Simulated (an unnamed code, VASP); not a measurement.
**Cross-check of MoPO5 between VASP and the unnamed code**

Wanted: the spread between two codes on one cell, functional and k mesh. The cell is taken from a series of runs on this material, whose earlier steps may have relaxed, scaled, displaced or heated it; both programs get it as it stands.

Method: plane waves, with VASP 6.6.1 beside it; HSE06, in the unnamed code.

## 1. The structure

Symmetry: P4/n, No. 85, tetragonal system. Conventional cell: a = 6.206 Å, b = 6.206 Å, c = 4.214 Å, α = 90.00°, β = 90.00°, γ = 90.00°. Mo has 5 O at 1.68 to 1.98 Å nearest. P has 4 O at 1.53 Å nearest. Nearest to O lie 1 P at 1.53 Å and 1 Mo at 1.98 Å. Nearest to O lie 1 Mo at 1.68 Å. Farther neighbours and most contacts between anions are not listed.

As a file:

```cif
data_structure
_symmetry_space_group_name_H-M 'P4/n:1'
_symmetry_Int_Tables_number 85
_cell_length_a 6.2061
_cell_length_b 6.2061
_cell_length_c 4.2142
_cell_angle_alpha 90.000
_cell_angle_beta 90.000
_cell_angle_gamma 90.000
_cell_volume 162.31
loop_
_atom_site_label
_atom_site_type_symbol
_atom_site_symmetry_multiplicity
_atom_site_Wyckoff_symbol
_atom_site_fract_x
_atom_site_fract_y
_atom_site_fract_z
_atom_site_occupancy
Mo1 Mo 2 c 0.50000 0.00000 0.19463 1
P1 P 2 b 0.00000 0.00000 0.50000 1
O1 O 8 g 0.80709 0.94414 0.29058 1
O2 O 2 c 0.00000 0.50000 0.20314 1
```

## 2. The unnamed code: single point, HSE06

The unnamed code runs on its default PAW (the set named soft_2) files.

With cell and atoms fixed, the geometry can't cause a difference; cores, projectors, grids and the points listed under the comparison can.

The input, input.yaml:

```yaml
crystal:
  lattice:
    - [6.20613052, 0.0, 0.0]
    - [0.0, 6.20613052, 0.0]
    - [0.0, 0.0, 4.21419894]
  atoms:
    - { symbol: Mo, position: [0.5, 0.0, 0.19462736], spin: 1.0 }
    - { symbol: Mo, position: [0.0, 0.5, 0.80537264], spin: 1.0 }
    - { symbol: P, position: [0.0, 0.0, 0.5] }
    - { symbol: P, position: [0.5, 0.5, 0.5] }
    - { symbol: O, position: [0.80708682, 0.94413766, 0.29057601] }
    - { symbol: O, position: [0.44413766, 0.69291318, 0.29057601] }
    - { symbol: O, position: [0.55586234, 0.30708682, 0.29057601] }
    - { symbol: O, position: [0.19291318, 0.05586234, 0.29057601] }
    - { symbol: O, position: [0.0, 0.5, 0.20313866] }
    - { symbol: O, position: [0.5, 0.0, 0.79686134] }
    - { symbol: O, position: [0.30708682, 0.44413766, 0.70942399] }
    - { symbol: O, position: [0.94413766, 0.19291318, 0.70942399] }
    - { symbol: O, position: [0.05586234, 0.80708682, 0.70942399] }
    - { symbol: O, position: [0.69291318, 0.55586234, 0.70942399] }
magnetization:
  spin_polarized: true
kpoints:
  mp_grid: { grid: [2, 2, 3] }
scf:
  lower_state_search: "off"
  occupations: { method: fermi_dirac, width: 0.01 }
hamiltonian:
  xc: hse06
output:
  efg:
    contact_densities: true
    quadrupole_moments_barn: { Mo: -0.022, O: -0.02558 }
  forces: true
```

The run is started by

```console
dft run input.yaml --threads 4 --pin off --max-ram 8192MiB --backend cpu --events-out ev --progress --plain --runs-dir out
```

Numbers of over 12 decimals in the logs are rounded to 6 here.

Log:

```text
Mo: output.efg is read without spin–orbit coupling, which moves field gradients at and beside such atoms by some per cent and up to a factor of two; PAW files take it under magnetization.noncollinear and magnetization.spin_orbit
Engine: dft, aarch64-unknown-linux-gnu
Pseudopotentials: kind: paw
Pseudopotential: Mo, paw, valence charge 14, recommended cutoff 420 eV (normal), Mo.paw
Pseudopotential: P, paw, valence charge 5, recommended cutoff 420 eV (normal), P.paw
Pseudopotential: O, paw, valence charge 6, recommended cutoff 420 eV (normal), O.paw
Functional definition: HSE06
  parameter a = 0.25
  parameter omega = 0.11/bohr
  exchange = pbe_x - a*pbe_x_sr(omega) + a*exact_x_sr(omega)
  correlation = pbe_c
Crystal: 14 atoms, lattice volume = 162.314 Å³
Basis set: ecut = 420 eV, 3179 PW (Γ), exchange–correlation on 90×90×60 points (8 copies of the dense FFT grid, shifted against one another)
Bands: 64, of which v1, the nominal top of the filled ones, is band 49 counted from 1 (48 counted from 0)
Symmetry: 8 space group operations
Space group: P4/n (ITA 85), of the structure as read, at distance tolerance 5.5e-5 Å
Magnetic group: BNS 85.59 (UNI 719), of the structure as read, at distance tolerance 5.5e-5 Å
k-points: 6 of 12
Non-local potential: Mo, projectors of the file, l = 0: 3, l = 1: 2, l = 2: 2, l = 3: 1
Non-local potential: P, projectors of the file, l = 0: 2, l = 1: 2, l = 2: 2
Non-local potential: O, projectors of the file, l = 0: 2, l = 1: 2, l = 2: 1
PAW form: soft (Blöchl's): semilocal exchange-correlation on the pseudo side does not see the compensation charge
PAW frozen core: Mo, regenerated for the run's functional, and the local potential with it (the file was generated under x = pbe(κ = 0.804, μ = 0.219515), c = pbe(β = 0.066725))
PAW frozen core: P, regenerated for the run's functional, and the local potential with it (the file was generated under x = pbe(κ = 0.804, μ = 0.219515), c = pbe(β = 0.066725))
PAW frozen core: O, regenerated for the run's functional, and the local potential with it (the file was generated under x = pbe(κ = 0.804, μ = 0.219515), c = pbe(β = 0.066725))
PAW one-centre angular grid: Mo, 590 points (default); XC on 64 Gauss nodes
PAW one-centre angular grid: P, 110 points (default); XC on 64 Gauss nodes
PAW one-centre angular grid: O, 110 points (default); XC on 96 Gauss nodes
Initial density: superposition of atomic densities (chi_scale 0.1, normalization cell, long waves kept (reshape's long-wave potential 0.01 eV rms))
Starting moments: Σ|m| = 2 μB on 2 of 14 sites
Initial wavefunctions: pseudopotential atomic-orbital guess
Functional: x = pbe(κ = 0.804, μ = 0.219515), c = pbe(β = 0.066725), warm-up for x = pbe(κ = 0.804, μ = 0.219515) + 0.25 (exact − pbe) at short range (hse, ω = 0.207870 Å⁻¹), c = pbe(β = 0.066725); HSE06 as pw.x's `hse` composes it (authors' and Libxc's form: `xc: wpbeh`)
iter 1 solved again at ethr=4.16e-2 eV; its pass at ethr=1.00e-1 eV (dr2=4.08e1 eV) is discarded
SCF iter   1: F=—  HF=-17110.718334 eV  |F-HF|=—  |Δ(HF+E_count)|=         —  Δρ=8.38e-2 (↑8.38e-2 ↓7.59e-2)  dr2=4.06e1  dr2_m=5.21e-1  M=2.000 μB ∫|m|=2.150 μB  β_m=0.30  ethr=4.16e-2  ⟨swp⟩=2.1  Hψ=3885  notcnv=0
preconditioner: auto → none  [insulator: Δε(μ)=0.409 eV  Ē_g=15.378 eV  σ=0.010 eV  W_gap=1.00  n_scr=38 (ndim 8)  ℏωp=26.4 eV  f_vac=0.000  D(μ)=0.00/eV (n_scr^D=0)]
SCF iter   2: F=—  HF=-17101.310531 eV  |F-HF|=—  |Δ(HF+E_count)|=    9.41e0  Δρ=3.53e-2 (↑3.53e-2 ↓3.31e-2)  dr2=4.80e0  dr2_m=2.37e-1  M=2.000 μB ∫|m|=2.275 μB  β_m=0.30  ethr=4.14e-2  ⟨swp⟩=3.5  Hψ=1782  notcnv=0
SCF iter   3: F=—  HF=-17101.080080 eV  |F-HF|=—  |Δ(HF+E_count)|=   2.30e-1  Δρ=2.32e-2 (↑2.32e-2 ↓2.10e-2)  dr2=1.44e0  dr2_m=1.30e-1  M=2.000 μB ∫|m|=2.210 μB  β_m=0.30  ethr=4.90e-3  ⟨swp⟩=4.4  Hψ=1937  notcnv=0  defer=6
SCF iter   4: F=—  HF=-17101.024166 eV  |F-HF|=—  |Δ(HF+E_count)|=   5.59e-2  Δρ=1.45e-2 (↑1.45e-2 ↓1.34e-2)  dr2=3.10e-1  dr2_m=6.86e-2  M=2.000 μB ∫|m|=2.240 μB  β_m=1.00  ethr=1.47e-3  ⟨swp⟩=3.2  Hψ=1634  notcnv=0  defer=2
iter 5 solved again at ethr=1.15e-5 eV; its pass at ethr=3.16e-4 eV (dr2=1.13e-2 eV) is discarded
SCF iter   5: F=—  HF=-17101.109986 eV  |F-HF|=—  |Δ(HF+E_count)|=   8.58e-2  Δρ=2.73e-3 (↑2.73e-3 ↓2.65e-3)  dr2=1.24e-2  dr2_m=1.13e-3  M=2.000 μB ∫|m|=2.251 μB  β_m=0.30  ethr=1.15e-5  ⟨swp⟩=5.1  Hψ=3479  notcnv=0  defer=23
SCF iter   6: F=—  HF=-17101.116968 eV  |F-HF|=—  |Δ(HF+E_count)|=   6.98e-3  Δρ=1.03e-3 (↑9.52e-4 ↓1.03e-3)  dr2=1.44e-3  dr2_m=6.49e-4  M=2.000 μB ∫|m|=2.250 μB  β_m=0.30  ethr=1.15e-5  ⟨swp⟩=3.4  Hψ=1593  notcnv=0  defer=11
Mixer restart at iter 6: flushing history
[...]
SCF iter   4: F=-17104.504334 eV  HF=-17104.504334 eV  |F-HF|=1.82e-11  |Δ(HF+E_count)|=  3.64e-12  Δρ=2.56e-7 (↑1.83e-7 ↓2.56e-7)  dr2=4.83e-11  dr2_m=5.87e-11  M=2.000 μB ∫|m|=2.365 μB  ethr=1.62e-12 (applied; sched 1.00e-12)  ⟨swp⟩=2.5  Hψ=1420  notcnv=0
SCF 4 converged in 4 iterations: F = -17104.504334 eV  dr2 = 4.83e-11
  Residual-converged pass: ⟨swp⟩=3.0  Hψ=1494  notcnv=0  max |occ|·‖R‖ = 2.7e-7 eV (tolerance 2.7e-7 eV)  dr2=4.86e-11  dr2_m=6.01e-11  dr2_onsite=1.55e-11  max |Δocc| = 0.0e0
[...]
Spin contamination: 0.0115 ħ² per cell (⟨S²⟩ above its minimum at these occupations)
Per-site moments (μB) at R_I (Å): [(0.413999, 0.691459), (0.413999, 0.691459), (0.00452646, 0.629990), (0.00452646, 0.629990), (0.022690, 0.629990), (0.022690, 0.629990), (0.022690, 0.629990), (0.022690, 0.629990), (-0.060232, 0.691459), (-0.060232, 0.691459), (0.022690, 0.629990), (0.022690, 0.629990), (0.022690, 0.629990), (0.022690, 0.629990)]
Free energy (F): -17104.504334 eV
Frozen-core exchange: fock
Harris-Foulkes:  -17104.504334 eV  (|F-HF|=1.82e-11)
Internal energy: -17104.504334 eV  (E = F + TS)
E sigma→0 (E₀):  -17104.504334 eV
Fermi energy:    8.308974 eV
--- Per-component energies (eV) ---
  E_band       = -826.711306
  E_kinetic    = 2807.553563
  E_local      = -6788.002060  (includes V_loc(G=0)·N_el)
  E_nonlocal   = 809.113463
  E_hartree    = 2360.812094
  E_xc         = -984.646764
  E_vxc        = -1209.143678  (∫ρ·V_xc dr)
  E_exx        = -297.136250  (= α·E_x^exact, valence–valence)
  E_paw        = -9073.807645  (= ΣΔE_a)
  E_vpaw       = -573.608978  (= ΣTr[D̂ρ^β])
  E_aug_tail   = 0.024649  (compensation charges beyond the density's cutoff)
  E_ewald      = -5937.118990
  E_core_change = -1.296392  (= ΣΔE_core)
  E_smearing   = -0.000000  (= −TS)
  E_closure    = -0.000000  (closes the sum)
  Σ components = -17104.504334   (vs F -17104.504334, Δ=-3.64e-12)
--- Forces (eV/Å), atoms counted from 1 ---
  atom   1  Mo     0.00000000     0.00000000    -0.61357896
  atom   2  Mo     0.00000000     0.00000000     0.61357896
  atom   3  P      0.00000000    -0.00000000     0.00000000
  atom   4  P      0.00000000    -0.00000000    -0.00000000
  atom   5  O     -0.24891305     0.05165137    -0.01725326
  atom   6  O      0.05165137     0.24891305    -0.01725326
  atom   7  O     -0.05165137    -0.24891305    -0.01725326
  atom   8  O      0.24891305    -0.05165137    -0.01725326
  atom   9  O      0.00000000     0.00000000    -0.91997120
  atom  10  O      0.00000000     0.00000000     0.91997120
  atom  11  O     -0.24891305     0.05165137     0.01725326
  atom  12  O      0.05165137     0.24891305     0.01725326
  atom  13  O     -0.05165137    -0.24891305     0.01725326
  atom  14  O      0.24891305    -0.05165137     0.01725326
  max |Σ_I F_I| component: 2.22e-16 eV/Å
--- PAW observables at the nuclei: V_zz in 10²¹ V/m², potentials from the cell's mean, atoms counted from 1 ---
  atom   1  Mo V_zz =   +23.543975   η = 0.0000   by run symmetry: allowed   C_q = -12.5244 MHz
            electrostatic potential = -6345.369219 V   contact ρ = 594481.892384 e/Å³   contact ρ_s (e/Å³): all electrons -3.057326, valence -1.834415
  atom   2  Mo V_zz =   +23.543975   η = 0.0000   by run symmetry: allowed   C_q = -12.5244 MHz
            electrostatic potential = -6345.369219 V   contact ρ = 594481.892384 e/Å³   contact ρ_s (e/Å³): all electrons -3.057326, valence -1.834415
  atom   3  P  V_zz =    +0.886890   η = 0.0000   by run symmetry: allowed
            electrostatic potential = -1490.342396 V   contact ρ = 15987.966168 e/Å³   contact ρ_s (e/Å³): all electrons +0.277349, valence +0.272065
  atom   4  P  V_zz =    +0.886890   η = 0.0000   by run symmetry: allowed
            electrostatic potential = -1490.342396 V   contact ρ = 15987.966168 e/Å³   contact ρ_s (e/Å³): all electrons +0.277349, valence +0.272065
  atom   5  O  V_zz =   +11.070595   η = 0.3047   by run symmetry: allowed   C_q = -6.8474 MHz
            electrostatic potential = -622.326547 V   contact ρ = 2151.353205 e/Å³   contact ρ_s (e/Å³): all electrons +0.056732, valence +0.103895
  atom   6  O  V_zz =   +11.070595   η = 0.3047   by run symmetry: allowed   C_q = -6.8474 MHz
            electrostatic potential = -622.326547 V   contact ρ = 2151.353205 e/Å³   contact ρ_s (e/Å³): all electrons +0.056732, valence +0.103895
  atom   7  O  V_zz =   +11.070595   η = 0.3047   by run symmetry: allowed   C_q = -6.8474 MHz
            electrostatic potential = -622.326547 V   contact ρ = 2151.353205 e/Å³   contact ρ_s (e/Å³): all electrons +0.056732, valence +0.103895
  atom   8  O  V_zz =   +11.070595   η = 0.3047   by run symmetry: allowed   C_q = -6.8474 MHz
            electrostatic potential = -622.326547 V   contact ρ = 2151.353205 e/Å³   contact ρ_s (e/Å³): all electrons +0.056732, valence +0.103895
  atom   9  O  V_zz =    -0.176589   η = 0.0000   by run symmetry: allowed   C_q = +0.1092 MHz
            electrostatic potential = -621.507649 V   contact ρ = 2157.047804 e/Å³   contact ρ_s (e/Å³): all electrons -0.080135, valence -0.197474
  atom  10  O  V_zz =    -0.176589   η = 0.0000   by run symmetry: allowed   C_q = +0.1092 MHz
            electrostatic potential = -621.507649 V   contact ρ = 2157.047804 e/Å³   contact ρ_s (e/Å³): all electrons -0.080135, valence -0.197474
  atom  11  O  V_zz =   +11.070595   η = 0.3047   by run symmetry: allowed   C_q = -6.8474 MHz
            electrostatic potential = -622.326547 V   contact ρ = 2151.353205 e/Å³   contact ρ_s (e/Å³): all electrons +0.056732, valence +0.103895
  atom  12  O  V_zz =   +11.070595   η = 0.3047   by run symmetry: allowed   C_q = -6.8474 MHz
            electrostatic potential = -622.326547 V   contact ρ = 2151.353205 e/Å³   contact ρ_s (e/Å³): all electrons +0.056732, valence +0.103895
  atom  13  O  V_zz =   +11.070595   η = 0.3047   by run symmetry: allowed   C_q = -6.8474 MHz
            electrostatic potential = -622.326547 V   contact ρ = 2151.353205 e/Å³   contact ρ_s (e/Å³): all electrons +0.056732, valence +0.103895
  atom  14  O  V_zz =   +11.070595   η = 0.3047   by run symmetry: allowed   C_q = -6.8474 MHz
            electrostatic potential = -622.326547 V   contact ρ = 2151.353205 e/Å³   contact ρ_s (e/Å³): all electrons +0.056732, valence +0.103895
--- Band table (eV; the first three rows and the last of 12) ---
  k-point 0 ↑: bands = [... 45 lower, 4.0592, 4.0592, 4.5057, 6.4748, 6.8784, 10.0561, 10.0561]
  k-point 1 ↑: bands = [... 45 lower, 4.3495, 4.4907, 4.4907, 6.3336, 7.0070, 10.4185, 10.4185]
  k-point 2 ↑: bands = [... 45 lower, 3.9268, 4.2908, 4.2908, 6.7845, 6.7845, 9.6227, 9.6227]
  k-point 5 ↓: bands = [... 45 lower, 4.2996, 4.6210, 4.6210, 10.0431, 10.0431, 10.3777, 10.4308]
  guard bands above this table: 12 of the run's 64 bands. The solve was not asked for them (output.publish_guard_bands: true or output.eigenvalues: true publishes all)
[key lines of the parts left out:]
Magnetization: 2.0000 μB (50.0000 up, 48.0000 down)
```

Wall time 38 s (4 threads of Arm Neoverse V2, shared host); peak memory 1.5 GiB.

(Part 1 of 2 ends here.)

[Lines on the potential files, build, host, timing and source positions are cut from VASP's logs without a mark.]

[Logs are printed without paths, hosts, clocks, repeated set-up lines and the standing remarks that a program may print on its own settings, such as how far it seeks lower states.]

[Hosts, paths, dates, database ids (printed as entryN), source tags and the programs' standing remarks are cut or masked in the printed files.]

[VASP runs that did not converge can be left out without a line of their own.]
